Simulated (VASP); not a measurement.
# CsPbBr3: formation energy of a point defect, part 2 of 10

How easily does a point defect form in CsPbBr3? The host is relaxed first, then a supercell is run with and without the defect. The start is a cell from a database of measured crystal structures.

VASP 6.6.1, plane waves and PAW; the level of theory is named at each step.

So far. Step 2 (The host at zero pressure): The run ended after 3 ionic steps, 0.070 eV below its first step, once forces and stress met EDIFFG = -0.02. The relaxed cell has a = 5.742 Å (conventional setting).

## Step 3: Relax the host again, on a new basis

Level of this step: LDA; plane waves and PAW (Pb, Cs_sv, Br) (VASP).

The volume changed by more than 5 %, so the plane waves of the start no longer fit; a second relaxation removes that error.

INCAR reads:

```
SYSTEM = CsPbBr3
PREC = Accurate
ENCUT = 350
EDIFF = 1E-06
NELM = 120
ISMEAR = 0
SIGMA = 0.05
LREAL = .FALSE.
ALGO = Normal
GGA = CA
NBANDS = 23
LORBIT = 11
LWAVE = .FALSE.
LCHARG = .FALSE.
KPAR = 4
LASPH = .TRUE.
IBRION = 2
NSW = 30
ISIF = 3
EDIFFG = -0.02
POTIM = 0.4
```

POSCAR reads:

```
CsPbBr3
1.0
    5.7418346879      0.0000000000      0.0000000000
    0.0000000000      5.7418346879      0.0000000000
    0.0000000000      0.0000000000      5.7418346879
Pb Cs Br
1 1 3
Direct
    0.5000000000      0.5000000000      0.5000000000
    0.0000000000      0.0000000000      0.0000000000
    0.5000000000      0.5000000000      0.0000000000
    0.5000000000      0.0000000000      0.5000000000
    0.0000000000      0.5000000000      0.5000000000
```

KPOINTS reads:

```
Automatic mesh
0
Gamma
4 4 4
0 0 0
```

PAW data sets: Pb, Cs_sv and Br (LDA family, release 64).

On the command line:

```
$ mpirun -np 4 vasp_std
```

The program printed:

```text
[banner, memory and clock lines left out]
running    4 mpi-ranks, on    1 nodes
 distrk:  each k-point on    1 cores,    4 groups
 distr:  one band on    1 cores,    1 groups

 POSCAR found type information on POSCAR PbCsBr
 POSCAR found :  3 types and       5 ions
 LDA part: xc-table for (Slater(with rela. corr.)+CA(PZ))
 , standard interpolation
 POSCAR, INCAR and KPOINTS ok, starting setup
 FFT: planning ... GRIDC
 FFT: planning ... GRID_SOFT
 FFT: planning ... GRID
 WAVECAR not read
 entering main loop
       N       E                     dE             d eps       ncg     rms          rms(c)
DAV:   1     0.191395306068E+03    0.19140E+03   -0.10767E+04   460   0.897E+02
DAV:   2     0.471250612731E+00   -0.19092E+03   -0.18461E+03   669   0.177E+02
DAV:   3    -0.180907371853E+02   -0.18562E+02   -0.18516E+02   544   0.637E+01
DAV:   4    -0.183574761685E+02   -0.26674E+00   -0.26641E+00   551   0.912E+00
DAV:   5    -0.183612626843E+02   -0.37865E-02   -0.37858E-02   572   0.108E+00    0.130E+01
DAV:   6    -0.179329913434E+02    0.42827E+00   -0.71073E-01   551   0.328E+00    0.774E+00
DAV:   7    -0.178809660711E+02    0.52025E-01   -0.44221E-01   523   0.251E+00    0.247E+00
DAV:   8    -0.178740922917E+02    0.68738E-02   -0.40060E-02   572   0.863E-01    0.142E+00
DAV:   9    -0.178727532128E+02    0.13391E-02   -0.72827E-03   516   0.341E-01    0.386E-01
DAV:  10    -0.178727944457E+02   -0.41233E-04   -0.32986E-04   572   0.886E-02    0.793E-02
DAV:  11    -0.178728004229E+02   -0.59773E-05   -0.47518E-05   565   0.314E-02    0.580E-02
DAV:  12    -0.178727988282E+02    0.15947E-05   -0.17981E-05   580   0.177E-02    0.274E-02
DAV:  13    -0.178727985961E+02    0.23211E-06   -0.18438E-06   379   0.687E-03
   1 F= -.17872799E+02 E0= -.17872799E+02  d E =-.178728E+02
 curvature:   0.00 expect dE= 0.000E+00 dE for cont linesearch  0.000E+00
 trial: gam= 0.00000 g(F)=  0.000E+00 g(S)=  0.856E-02 ort = 0.000E+00 (trialstep = 0.100E+01)
 search vector abs. value=  0.856E-02
 bond charge predicted
       N       E                     dE             d eps       ncg     rms          rms(c)
DAV:   1    -0.179146567620E+02   -0.41858E-01   -0.68516E-01   502   0.385E+00    0.117E+00
DAV:   2    -0.178835654307E+02    0.31091E-01   -0.58120E-02   502   0.106E+00    0.379E-01
DAV:   3    -0.178785439225E+02    0.50215E-02   -0.17716E-02   481   0.559E-01    0.193E-01
DAV:   4    -0.178782090279E+02    0.33489E-03   -0.34655E-04   538   0.973E-02    0.148E-01
DAV:   5    -0.178780520838E+02    0.15694E-03   -0.40268E-04   530   0.858E-02    0.750E-02
DAV:   6    -0.178780544877E+02   -0.24039E-05   -0.26225E-05   530   0.194E-02    0.755E-02
DAV:   7    -0.178780554439E+02   -0.95616E-06   -0.19876E-06   388   0.607E-03
   2 F= -.17878055E+02 E0= -.17878055E+02  d E =-.525685E-02
 trial-energy change:   -0.005257  1 .order   -0.004994   -0.008564   -0.001424
 step:   1.1589(harm=  1.1995)  dis= 0.00000  next Energy=   -17.878170 (dE=-0.537E-02)
 bond charge predicted
       N       E                     dE             d eps       ncg     rms          rms(c)
DAV:   1    -0.178791421070E+02   -0.10876E-02   -0.17281E-02   502   0.613E-01    0.196E-01
DAV:   2    -0.178784370381E+02    0.70507E-03   -0.12726E-03   502   0.158E-01    0.599E-02
DAV:   3    -0.178783099203E+02    0.12712E-03   -0.40410E-04   481   0.848E-02    0.351E-02
DAV:   4    -0.178783003293E+02    0.95910E-05   -0.94128E-06   508   0.155E-02    0.255E-02
DAV:   5    -0.178782966422E+02    0.36871E-05   -0.10253E-05   552   0.128E-02    0.146E-02
DAV:   6    -0.178782967116E+02   -0.69398E-07   -0.61275E-07   336   0.298E-03
   3 F= -.17878297E+02 E0= -.17878297E+02  d E =-.549812E-02
 curvature:  -0.57 expect dE=-0.606E-04 dE for cont linesearch -0.606E-04
 trial: gam=-0.09864 g(F)=  0.153E-68 g(S)=  0.105E-03 ort = 0.950E-03 (trialstep = 0.103E+01)
 search vector abs. value=  0.130E-05
 reached required accuracy - stopping structural energy minimisation
```

It took 23 s on 4 MPI ranks of AMD EPYC 7R43, shared host; peak memory 0.66 GiB; 78 s of CPU time.

From OUTCAR (step 3):

```text
  LATTYP: Found a simple cubic cell.
 ALAT       =     5.7418346879

The static configuration has the point symmetry O_h .

 Found     10 irreducible k-points:

   k-points           NKPTS =     10   k-points in BZ     NKDIM =     10   number of bands    NBANDS=     23

   ENCUT  =  350.0 eV  25.72 Ry    5.07 a.u.   8.76  8.76  8.76*2*pi/ulx,y,z

   NELECT =      34.0000    total number of electrons

 E-fermi :   1.6424

 k-point     1 :       0.0000    0.0000    0.0000
  band No.  band energies     occupation
    ...
     13      -1.1115      2.00000
     14      -1.1115      2.00000
     15      -0.9645      2.00000
     16      -0.9645      2.00000
     17      -0.9645      2.00000
     18       3.8110      0.00000
     19       4.8983      0.00000
     20       4.8983      0.00000
     21       5.7265      0.00000
     22       5.7265      0.00000
    ...

 k-point     2 :       0.2500    0.0000    0.0000
  band No.  band energies     occupation
    ...
     13      -1.1891      2.00000
     14      -1.1891      2.00000
     15      -1.0381      2.00000
     16      -1.0381      2.00000
     17      -0.9319      2.00000
     18       4.4522      0.00000
     19       5.2927      0.00000
     20       5.3973      0.00000
     21       5.5976      0.00000
     22       5.9413      0.00000
    ...

  Total        0.0674701      0.0674701      0.0674701     -0.0000000     -0.0000000     -0.0000000
  in kB        0.5618260      0.5618260      0.5618260     -0.0000000     -0.0000000     -0.0000000
  external PRESSURE =       0.5618260 kB  Pullay stress =       0.0000000 kB

  energy-cutoff  :      350.00
  volume of cell :      192.41
      direct lattice vectors                 reciprocal lattice vectors
     5.773068380  0.000000000  0.000000000     0.173218111 -0.000000000 -0.000000000
     0.000000000  5.773068380 -0.000000000    -0.000000000  0.173218111  0.000000000
     0.000000000 -0.000000000  5.773068380    -0.000000000  0.000000000  0.173218111

 POSITION                                       TOTAL-FORCE (eV/Angst)
 -----------------------------------------------------------------------------------
      2.88653      2.88653      2.88653        -0.000000      0.000000      0.000000
      0.00000      0.00000      0.00000        -0.000000      0.000000      0.000000
      2.88653      2.88653      0.00000        -0.000000      0.000000      0.000000
      2.88653      0.00000      2.88653         0.000000     -0.000000      0.000000
      0.00000      2.88653      2.88653         0.000000     -0.000000      0.000000
 -----------------------------------------------------------------------------------
    total drift:                               -0.000000      0.000000      0.000000

  FREE ENERGIE OF THE ION-ELECTRON SYSTEM (eV)
  ---------------------------------------------------
  free  energy   TOTEN  =       -17.8782967116 eV

  energy  without entropy=      -17.8782967116  energy(sigma->0) =      -17.87829671

 total charge
# of ion       s       p       d       tot
------------------------------------------
    1        1.838   1.003   0.167   3.007
    2        1.835   4.685   0.015   6.535
    3        1.614   3.241   0.009   4.864
    4        1.614   3.241   0.009   4.864
    5        1.614   3.241   0.009   4.864
--------------------------------------------------
tot          8.513  15.411   0.209  24.134

[... 3 parts as in an earlier step ...]

[... 7 further parts left out ...]
```

Relaxation path:

```
step  energy less that of the first step (eV)  largest force (eV/Å)  pressure (GPa)  volume (Å³)
   1                                   0.0000                0.0000            0.51       189.30
   2                                  -0.0053                0.0000            0.08       191.98
   3                                  -0.0055                0.0000            0.06       192.41
```

```
conventional cell, symmetrised  before  after  change
                         a (Å)   5.742  5.773  +0.5 %
                         b (Å)   5.742  5.773  +0.5 %
                         c (Å)   5.742  5.773  +0.5 %
              volume (Å³/atom)   37.86  38.48  +1.6 %
```

The relaxed structure:

```xyz
5
Lattice="5.7731 0.0000 0.0000 0.0000 5.7731 0.0000 0.0000 0.0000 5.7731" Properties=species:S:1:pos:R:3 pbc="T T T"
Pb    2.8865    2.8865    2.8865
Cs    0.0000    0.0000    0.0000
Br    2.8865    2.8865    0.0000
Br    2.8865    0.0000    2.8865
Br    0.0000    2.8865    2.8865
```

Numbers from this step:

```yaml
electronic_cycles: 26
free_energy_toten: -17.88 eV
fermi_energy: 1.642 eV
gap_on_the_k_mesh: 1.123 eV
least_direct_gap_on_the_k_mesh: 1.123 eV
```

The run ended after 3 ionic steps, 0.005 eV below its first step, once forces and stress met EDIFFG = -0.02.

[end of part 2 of 10]

[Lines on the potential files, build, host, timing and source positions are cut from VASP's logs without a mark.]

[Logs are printed without paths, hosts, clocks, repeated set-up lines and the standing remarks that a program may print on its own settings, such as how far it seeks lower states.]

[Hosts, paths, dates, database ids (printed as entryN), source tags and the programs' standing remarks are cut or masked in the printed files.]

[In band tables of VASP the shares of atoms and orbitals are scaled to a sum of 1 inside the atoms' spheres.]

[Runs that stopped without an error message from VASP are left out.]
